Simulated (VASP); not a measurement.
# GW on CeO2

Wanted: how far GW moves the Kohn-Sham levels of CeO2. The cell is of the fluorite type, one of the forms listed for this formula. The start is a cell from a database of measured crystal structures.

Method: PBE, DFT+U (Ce f 7 eV), spin-polarised from a ferromagnetic start (one magnetic atom a cell); plane waves and PAW (Ce_GW, O_GW), in the first sound run; inputs show where later runs differ, in VASP 6.6.1.

## 1. Set-up

It takes space group Fm-3m (No. 225, cubic). The conventional cell has a = 5.407 Å, b = 5.407 Å, c = 5.407 Å, α = 90.00°, β = 90.00°, γ = 90.00°. Nearest to Ce lie 8 O at 2.34 Å. O has 4 Ce at 2.34 Å nearest. Farther neighbours and most contacts between anions are not listed.

As a file:

```cif
data_structure
_symmetry_space_group_name_H-M 'P 1'
_symmetry_Int_Tables_number 1
_cell_length_a 3.8235
_cell_length_b 3.8235
_cell_length_c 3.8235
_cell_angle_alpha 60.000
_cell_angle_beta 60.000
_cell_angle_gamma 60.000
_cell_volume 39.53
loop_
_atom_site_label
_atom_site_type_symbol
_atom_site_fract_x
_atom_site_fract_y
_atom_site_fract_z
_atom_site_occupancy
Ce1 Ce 0.00000 0.00000 0.00000 1
O2 O 0.25000 0.25000 0.25000 1
O3 O 0.75000 0.75000 0.75000 1
```

## 2. Ground state

The orbitals come from a self-consistent PBE+U run with a tight EDIFF and a narrow smearing. KPOINTS_OPT adds the bands along a path, which shows whether the mesh holds the band edges.

INCAR

```
SYSTEM = CeO2
PREC = Accurate
ENCUT = 440
EDIFF = 1E-08
NELM = 100
ISMEAR = 0
SIGMA = 0.01
LREAL = .FALSE.
ALGO = Normal
GGA = PE
NBANDS = 20
ISPIN = 2
MAGMOM = 1 0 0
LDAU = .TRUE.
LDAUTYPE = 2
LDAUL = 3 -1
LDAUU = 7 0
LDAUJ = 0 0
LDAUPRINT = 1
LASPH = .TRUE.
LMAXMIX = 6
LORBIT = 11
LWAVE = .TRUE.
LCHARG = .FALSE.
KPAR = 8
```

POSCAR

```
CeO2
1.0
    0.0000000000      2.7036500000      2.7036500000
    2.7036500000      0.0000000000      2.7036500000
    2.7036500000      2.7036500000      0.0000000000
Ce O
1 2
Direct
    0.0000000000      0.0000000000      0.0000000000
    0.2500000000      0.2500000000      0.2500000000
    0.7500000000      0.7500000000      0.7500000000
```

KPOINTS

```
Automatic mesh
0
Gamma
6 6 6
0 0 0
```

KPOINTS_OPT

```
Line mode
12
Line-mode
Reciprocal
  0.00000000   0.00000000   0.00000000 GAMMA
  0.50000000   0.00000000   0.50000000 X

  0.50000000   0.00000000   0.50000000 X
  0.50000000   0.25000000   0.75000000 W

  0.50000000   0.25000000   0.75000000 W
  0.37500000   0.37500000   0.75000000 K

  0.37500000   0.37500000   0.75000000 K
  0.00000000   0.00000000   0.00000000 GAMMA

  0.00000000   0.00000000   0.00000000 GAMMA
  0.50000000   0.50000000   0.50000000 L

  0.50000000   0.50000000   0.50000000 L
  0.62500000   0.25000000   0.62500000 U

  0.62500000   0.25000000   0.62500000 U
  0.50000000   0.25000000   0.75000000 W

  0.50000000   0.25000000   0.75000000 W
  0.50000000   0.50000000   0.50000000 L

  0.50000000   0.50000000   0.50000000 L
  0.37500000   0.37500000   0.75000000 K

  0.62500000   0.25000000   0.62500000 U
  0.50000000   0.00000000   0.50000000 X
```

The projector-augmented-wave data sets are Ce_GW and O_GW (PBE family, release 64).

Launch:

```console
> mpirun -np 8 vasp_std
```

The program printed:

```text
[banner, memory and clock lines left out]
running    8 mpi-ranks, on    1 nodes
 distrk:  each k-point on    1 cores,    8 groups
 distr:  one band on    1 cores,    1 groups

 POSCAR found type information on POSCAR CeO
 POSCAR found :  2 types and       3 ions
|                                                                             |
|           W    W    AA    RRRRR   N    N  II  N    N   GGGG   !!!           |
|           W    W   A  A   R    R  NN   N  II  NN   N  G    G  !!!           |
|           W    W  A    A  R    R  N N  N  II  N N  N  G       !!!           |
|           W WW W  AAAAAA  RRRRR   N  N N  II  N  N N  G  GGG   !            |
|           WW  WW  A    A  R   R   N   NN  II  N   NN  G    G                |
|           W    W  A    A  R    R  N    N  II  N    N   GGGG   !!!           |
|                                                                             |
|     For optimal performance we recommend to set                             |
|       NCORE = 2 up to number-of-cores-per-socket                            |
|     NCORE specifies how many cores store one orbital (NPAR=cpu/NCORE).      |
|     This setting can greatly improve the performance of VASP for DFT.       |
|     The default, NCORE=1 might be grossly inefficient on modern             |
|     multi-core architectures or massively parallel machines. Do your        |
|     Unfortunately you need to use the default for GW and RPA                |
|     calculations (for HF NCORE is supported but not extensively tested      |
|     yet).                                                                   |
|                                                                             |

 LDA part: xc-table for (Slater+PW92), standard interpolation
 POSCAR, INCAR and KPOINTS ok, starting setup
 FFT: planning ... GRIDC
 FFT: planning ... GRID_SOFT
 FFT: planning ... GRID
 WAVECAR not read
 entering main loop
       N       E                     dE             d eps       ncg     rms          rms(c)
DAV:   1     0.255020736518E+03    0.25502E+03   -0.98609E+03  1296   0.130E+03
DAV:   2     0.196039915503E+02   -0.23542E+03   -0.20182E+03  1464   0.350E+02
DAV:   3    -0.290690917088E+02   -0.48673E+02   -0.45839E+02  1732   0.157E+02
DAV:   4    -0.308009021789E+02   -0.17318E+01   -0.17295E+01  1892   0.360E+01
DAV:   5    -0.308742624486E+02   -0.73360E-01   -0.73343E-01  2192   0.646E+00    0.452E+01
DAV:   6    -0.240517497260E+02    0.68225E+01   -0.44049E+01  2152   0.575E+01    0.545E+01
DAV:   7    -0.238964194907E+02    0.15533E+00   -0.39371E+00  2016   0.214E+01    0.665E+01
DAV:   8    -0.250144685765E+02   -0.11180E+01   -0.26006E+00  1772   0.208E+01    0.105E+02
DAV:   9    -0.240937141822E+02    0.92075E+00   -0.90548E-01  1576   0.118E+01    0.316E+01
DAV:  10    -0.239080350289E+02    0.18568E+00   -0.16276E+00  1668   0.142E+01    0.474E+00
DAV:  11    -0.240588000789E+02   -0.15077E+00   -0.26296E-01  2300   0.510E+00    0.617E+00
DAV:  12    -0.239263823255E+02    0.13242E+00   -0.10825E-01  1532   0.484E+00    0.759E+00
DAV:  13    -0.238804148096E+02    0.45968E-01   -0.59996E-02  1760   0.305E+00    0.417E+00
DAV:  14    -0.238765561935E+02    0.38586E-02   -0.78366E-03  2252   0.795E-01    0.254E+00
DAV:  15    -0.238714867385E+02    0.50695E-02   -0.38166E-03  1552   0.767E-01    0.199E+00
DAV:  16    -0.238684928620E+02    0.29939E-02   -0.63869E-03  1684   0.979E-01    0.119E+00
DAV:  17    -0.238684485011E+02    0.44361E-04   -0.73596E-04  2132   0.224E-01    0.423E-01
DAV:  18    -0.238684305165E+02    0.17985E-04   -0.35627E-05  1844   0.535E-02    0.251E-01
DAV:  19    -0.238684117834E+02    0.18733E-04   -0.24818E-05  1824   0.563E-02    0.140E-01
DAV:  20    -0.238684075583E+02    0.42251E-05   -0.87879E-06  2160   0.298E-02    0.333E-02
DAV:  21    -0.238684069239E+02    0.63437E-06   -0.83992E-07  1888   0.915E-03    0.880E-03
DAV:  22    -0.238684066385E+02    0.28546E-06   -0.36756E-07  1748   0.722E-03    0.736E-03
DAV:  23    -0.238684065812E+02    0.57273E-07   -0.10683E-07  2128   0.334E-03    0.209E-03
DAV:  24    -0.238684065503E+02    0.30908E-07   -0.12000E-08  1084   0.133E-03    0.207E-03
DAV:  25    -0.238684065450E+02    0.52914E-08   -0.22233E-09   772   0.520E-04
   1 F= -.23868407E+02 E0= -.23868407E+02  d E =-.338320E-21  mag=     0.0000
 Start KPOINTS_OPT (optional k-point list driver)
k-point batch [1-16\120]
       N       E                     dE             ncg
DAV:   1     0.199116517576E+04   -0.61286E+04     1312
DAV:   2    -0.111363332649E+04   -0.31048E+04     1464
DAV:   3    -0.172687056748E+04   -0.61324E+03     1776
DAV:   4    -0.176397191664E+04   -0.37101E+02     1632
DAV:   5    -0.176601783493E+04   -0.20459E+01     2208
DAV:   6    -0.176605761128E+04   -0.39776E-01     1788
DAV:   7    -0.176605918341E+04   -0.15721E-02     2156
DAV:   8    -0.176605922323E+04   -0.39813E-04     1884
DAV:   9    -0.176605922535E+04   -0.21270E-05     2224
DAV:  10    -0.176605922540E+04   -0.47848E-07     1356
DAV:  11    -0.176605922540E+04   -0.22635E-08     1004
[...]
k-point batch [113-120\120]
       N       E                     dE             ncg
DAV:   1     0.776272702977E+04   -0.58781E+04      640
DAV:   2     0.635263424728E+04   -0.14101E+04      692
DAV:   3     0.603828166698E+04   -0.31435E+03      912
DAV:   4     0.601653525189E+04   -0.21746E+02      852
DAV:   5     0.601561729429E+04   -0.91796E+00     1008
DAV:   6     0.601558760612E+04   -0.29688E-01      968
DAV:   7     0.601558598753E+04   -0.16186E-02     1064
DAV:   8     0.601558596231E+04   -0.25221E-04      936
DAV:   9     0.601558596078E+04   -0.15323E-05     1084
DAV:  10     0.601558596068E+04   -0.99773E-07      696
DAV:  11     0.601558596067E+04   -0.10418E-07      528
DAV:  12     0.601558596067E+04   -0.11196E-08      532
 writing wavefunctions
```

It took 28 s on 8 MPI ranks of Intel Xeon 6975P-C (Granite Rapids), shared host; peak memory 1.7 GiB; 3.5 min of CPU time.

The logs omit lines about the potential files and the build; timing stands in the text.

From OUTCAR (step 2):

```text
ion  position               nearest neighbor table
   1  0.000  0.000  0.000-   3 2.34   3 2.34   3 2.34   2 2.34   3 2.34   2 2.34   2 2.34   2 2.34

  LATTYP: Found a face centered cubic cell.
 ALAT       =     5.4073000000

 Subroutine GETGRP returns: Found 48 space group operations
 (whereof 48 operations were pure point group operations)

The static configuration has the point symmetry O_h .

 Found     16 irreducible k-points:

   k-points           NKPTS =     16   k-points in BZ     NKDIM =     16   number of bands    NBANDS=     20

   dimension x,y,z NGX =    28 NGY =   28 NGZ =   28
   dimension x,y,z NGXF=    56 NGYF=   56 NGZF=   56

   ENCUT  =  440.0 eV  32.34 Ry    5.69 a.u.   6.54  6.54  6.54*2*pi/ulx,y,z

   NELECT =      24.0000    total number of electrons

 k-points in reciprocal lattice and weights: Automatic mesh
   0.00000000  0.00000000  0.00000000       0.005
   0.16666667  0.00000000  0.00000000       0.037
   0.33333333  0.00000000  0.00000000       0.037
   0.50000000  0.00000000  0.00000000       0.019
   0.16666667  0.16666667  0.00000000       0.028
   0.33333333  0.16666667  0.00000000       0.111
   0.50000000  0.16666667  0.00000000       0.111
  -0.33333333  0.16666667  0.00000000       0.111
  -0.16666667  0.16666667  0.00000000       0.056
[...]
-0.33333333  0.33333333  0.16666667       0.111
  -0.33333333  0.50000000  0.16666667       0.056

atom =   1  type =  1  l = 3

 onsite density matrix

spin component  1

  0.0311  0.0000  0.0079  0.0000 -0.0000 -0.0000 -0.0000
  0.0000  0.1130  0.0000  0.0000  0.0000 -0.0000 -0.0000
  0.0079  0.0000  0.0270  0.0000  0.0000  0.0000  0.0000
  0.0000  0.0000  0.0000  0.0372  0.0000 -0.0000 -0.0000
 -0.0000  0.0000  0.0000  0.0000  0.0270 -0.0000 -0.0079
 -0.0000 -0.0000  0.0000 -0.0000 -0.0000  0.0208  0.0000
 -0.0000 -0.0000  0.0000 -0.0000 -0.0079  0.0000  0.0311

spin component  2

 occupancies and eigenvectors

  o =  0.0208  v = -0.0045  0.0000  0.0058 -0.0000 -0.0061 -0.9999 -0.0047  0.0000  0.0000  0.0000  0.0000  0.0000  0.0000  0.0000      0.0000  0.0000  0.0000  0.0000  0.0000  0.0000  0.0000  0.0000  0.0000  0.0000  0.0000  0.0000  0.0000  0.0000
  o =  0.0208  v =  0.6106  0.0000 -0.7883  0.0000  0.0594 -0.0079  0.0460  0.0000  0.0000  0.0000  0.0000  0.0000  0.0000  0.0000      0.0000  0.0000  0.0000  0.0000  0.0000  0.0000  0.0000  0.0000  0.0000  0.0000  0.0000  0.0000  0.0000  0.0000
  o =  0.0208  v =  0.0461 -0.0000 -0.0595  0.0000 -0.7883  0.0071 -0.6106  0.0000  0.0000  0.0000  0.0000  0.0000  0.0000  0.0000      0.0000  0.0000  0.0000  0.0000  0.0000  0.0000  0.0000  0.0000  0.0000  0.0000  0.0000  0.0000  0.0000  0.0000
  o =  0.0208  v =  0.0000  0.0000  0.0000  0.0000  0.0000  0.0000  0.0000 -0.6115 -0.0000  0.7894 -0.0000 -0.0146 -0.0501 -0.0113      0.0000  0.0000  0.0000  0.0000  0.0000  0.0000  0.0000  0.0000  0.0000  0.0000  0.0000  0.0000  0.0000  0.0000
  o =  0.0208  v =  0.0000  0.0000  0.0000  0.0000  0.0000  0.0000  0.0000 -0.0309  0.0000  0.0399  0.0000  0.0161  0.9985  0.0124      0.0000  0.0000  0.0000  0.0000  0.0000  0.0000  0.0000  0.0000  0.0000  0.0000  0.0000  0.0000  0.0000  0.0000
  o =  0.0208  v =  0.0000  0.0000  0.0000  0.0000  0.0000  0.0000  0.0000  0.0107 -0.0000 -0.0138 -0.0000 -0.7903  0.0212 -0.6121      0.0000  0.0000  0.0000  0.0000  0.0000  0.0000  0.0000  0.0000  0.0000  0.0000  0.0000  0.0000  0.0000  0.0000
  o =  0.0372  v = -0.0000 -0.0000 -0.0000  0.0033 -0.6124  0.0000  0.7906  0.0000  0.0000  0.0000  0.0000  0.0000  0.0000  0.0000      0.0000  0.0000  0.0000  0.0000  0.0000  0.0000  0.0000  0.0000  0.0000  0.0000  0.0000  0.0000  0.0000  0.0000
  o =  0.0372  v =  0.7906  0.0000  0.6124  0.0000 -0.0000  0.0000  0.0000  0.0000  0.0000  0.0000  0.0000  0.0000  0.0000  0.0000      0.0000  0.0000  0.0000  0.0000  0.0000  0.0000  0.0000  0.0000  0.0000  0.0000  0.0000  0.0000  0.0000  0.0000
  o =  0.0372  v = -0.0000 -0.0000 -0.0000  1.0000  0.0020 -0.0000 -0.0026  0.0000  0.0000  0.0000  0.0000  0.0000  0.0000  0.0000      0.0000  0.0000  0.0000  0.0000  0.0000  0.0000  0.0000  0.0000  0.0000  0.0000  0.0000  0.0000  0.0000  0.0000
  o =  0.0372  v =  0.0000  0.0000  0.0000  0.0000  0.0000  0.0000  0.0000 -0.0000  0.0000 -0.0000  0.0010 -0.6124 -0.0000  0.7906      0.0000  0.0000  0.0000  0.0000  0.0000  0.0000  0.0000  0.0000  0.0000  0.0000  0.0000  0.0000  0.0000  0.0000
  o =  0.0372  v =  0.0000  0.0000  0.0000  0.0000  0.0000  0.0000  0.0000  0.7906 -0.0000  0.6124  0.0000 -0.0000  0.0000  0.0000      0.0000  0.0000  0.0000  0.0000  0.0000  0.0000  0.0000  0.0000  0.0000  0.0000  0.0000  0.0000  0.0000  0.0000
  o =  0.0372  v =  0.0000  0.0000  0.0000  0.0000  0.0000  0.0000  0.0000 -0.0000 -0.0000 -0.0000  1.0000  0.0006 -0.0000 -0.0008      0.0000  0.0000  0.0000  0.0000  0.0000  0.0000  0.0000  0.0000  0.0000  0.0000  0.0000  0.0000  0.0000  0.0000
  o =  0.1130  v =  0.0000 -1.0000  0.0000 -0.0000  0.0000 -0.0000 -0.0000  0.0000  0.0000  0.0000  0.0000  0.0000  0.0000  0.0000      0.0000  0.0000  0.0000  0.0000  0.0000  0.0000  0.0000  0.0000  0.0000  0.0000  0.0000  0.0000  0.0000  0.0000
  o =  0.1130  v =  0.0000  0.0000  0.0000  0.0000  0.0000  0.0000  0.0000  0.0000  1.0000  0.0000  0.0000  0.0000 -0.0000 -0.0000      0.0000  0.0000  0.0000  0.0000  0.0000  0.0000  0.0000  0.0000  0.0000  0.0000  0.0000  0.0000  0.0000  0.0000

 average (electrostatic) potential at core
       1 -82.2918       2 -67.4856       3 -67.4856

 E-fermi :   5.7268

 spin component 1
 k-point     1 :       0.0000    0.0000    0.0000
  band No.  band energies     occupation
    ...
      8       1.6730      1.00000
      9       1.6730      1.00000
     10       5.3335      1.00000
     11       5.3335      1.00000
     12       5.3335      1.00000
     13       8.6895      0.00000
     14       9.0769      0.00000
     15       9.0769      0.00000
     16       9.0769      0.00000
     17       9.4295      0.00000
    ...

 k-point     2 :       0.1667    0.0000    0.0000
  band No.  band energies     occupation
    ...
      8       1.9297      1.00000
      9       2.3787      1.00000
     10       5.0279      1.00000
     11       5.1718      1.00000
     12       5.1718      1.00000
     13       8.7152      0.00000
     14       9.0244      0.00000
     15       9.0244      0.00000
     16       9.0794      0.00000
     17       9.2435      0.00000
    ...

 k-point     3 :       0.3333    0.0000    0.0000
  band No.  band energies     occupation
    ...
      8       2.3895      1.00000
      9       3.7407      1.00000
     10       4.6233      1.00000
     11       5.0108      1.00000
     12       5.0108      1.00000
     13       8.6843      0.00000
     14       8.9141      0.00000
     15       8.9141      0.00000
     16       8.9984      0.00000
     17       9.0842      0.00000
    ...

 k-point     4 :       0.5000    0.0000    0.0000
  band No.  band energies     occupation
    ...
      8       2.5668      1.00000
      9       4.4392      1.00000
     10       4.4510      1.00000
     11       5.0437      1.00000
     12       5.0437      1.00000
     13       8.4919      0.00000
     14       8.8765      0.00000
     15       8.8765      0.00000
     16       9.0706      0.00000
     17       9.0866      0.00000
    ...

 k-point     5 :       0.1667    0.1667    0.0000
  band No.  band energies     occupation
    ...
      8       2.1227      1.00000
      9       2.4753      1.00000
     10       4.1605      1.00000
     11       5.4996      1.00000
     12       5.4996      1.00000
     13       8.7300      0.00000
     14       8.9735      0.00000
     15       9.0768      0.00000
     16       9.0768      0.00000
     17       9.1453      0.00000
    ...

 k-point     6 :       0.3333    0.1667    0.0000
  band No.  band energies     occupation
    ...
      8       2.6249      1.00000
      9       3.4874      1.00000
     10       3.6605      1.00000
     11       5.4219      1.00000
     12       5.4355      1.00000
     13       8.7860      0.00000
     14       8.8788      0.00000
     15       8.9437      0.00000
     16       9.0598      0.00000
     17       9.0823      0.00000
    ...

  Total        1.6401898      1.6401898      1.6401898     -0.0000000      0.0000000     -0.0000000
  in kB       66.4849407     66.4849407     66.4849407     -0.0000000      0.0000000     -0.0000000
  external PRESSURE =      66.4849407 kB  Pullay stress =       0.0000000 kB

  energy-cutoff  :      440.00
  volume of cell :       39.53
      direct lattice vectors                 reciprocal lattice vectors
     0.000000000  2.703650000  2.703650000    -0.184935180  0.184935180  0.184935180
     2.703650000  0.000000000  2.703650000     0.184935180 -0.184935180  0.184935180
     2.703650000  2.703650000  0.000000000     0.184935180  0.184935180 -0.184935180

 POSITION                                       TOTAL-FORCE (eV/Angst)
 -----------------------------------------------------------------------------------
      0.00000      0.00000      0.00000        -0.000000     -0.000000     -0.000000
      1.35183      1.35183      1.35183        -0.000000     -0.000000      0.000000
      4.05548      4.05548      4.05548         0.000000      0.000000      0.000000
 -----------------------------------------------------------------------------------
    total drift:                                0.000000      0.000000      0.000000

  FREE ENERGIE OF THE ION-ELECTRON SYSTEM (eV)
  ---------------------------------------------------
  free  energy   TOTEN  =       -23.8684065450 eV

  energy  without entropy=      -23.8684065450  energy(sigma->0) =      -23.86840654

 total charge
# of ion       s       p       d       f       tot
--------------------------------------------------
    1        1.909   5.465   0.806   0.567   8.746
    2        1.556   3.441   0.000   0.000   4.997
    3        1.556   3.441   0.000   0.000   4.997
--------------------------------------------------
tot          5.021  12.347   0.806   0.567  18.741

 magnetization (x)
# of ion       s       p       d       f       tot
--------------------------------------------------
    1       -0.000  -0.000  -0.000   0.000  -0.000
    2       -0.000  -0.000   0.000   0.000  -0.000
    3       -0.000  -0.000   0.000   0.000  -0.000
--------------------------------------------------
tot         -0.000  -0.000  -0.000   0.000  -0.000

[... 1 further part left out ...]
```

The moments of the start collapse, so the state is non-magnetic; other starts or orders were not tried. DFT+U on an f shell has many metastable occupations, and no search among them was made.

This step gave:

- free energy (TOTEN): -23.87 eV
- Fermi energy: 5.727 eV
- pressure: 6.648 GPa
- least gap on mesh and path: 2.699 eV
- least direct gap on mesh and path: 2.909 eV

The spin moment in the PAW sphere vanishes on all atoms.

(Continued in part 2 of 6.)

[Lines on the potential files, build, host, timing and source positions are cut from VASP's logs without a mark.]

[Logs are printed without paths, hosts, clocks, repeated set-up lines and the standing remarks that a program may print on its own settings, such as how far it seeks lower states.]

[Hosts, paths, dates, database ids (printed as entryN), source tags and the programs' standing remarks are cut or masked in the printed files.]

[Pressures printed for these runs are not shown converged in the cutoff: they can be off by several GPa and have the wrong sign.]

[In band tables of VASP the shares of atoms and orbitals are scaled to a sum of 1 inside the atoms' spheres.]
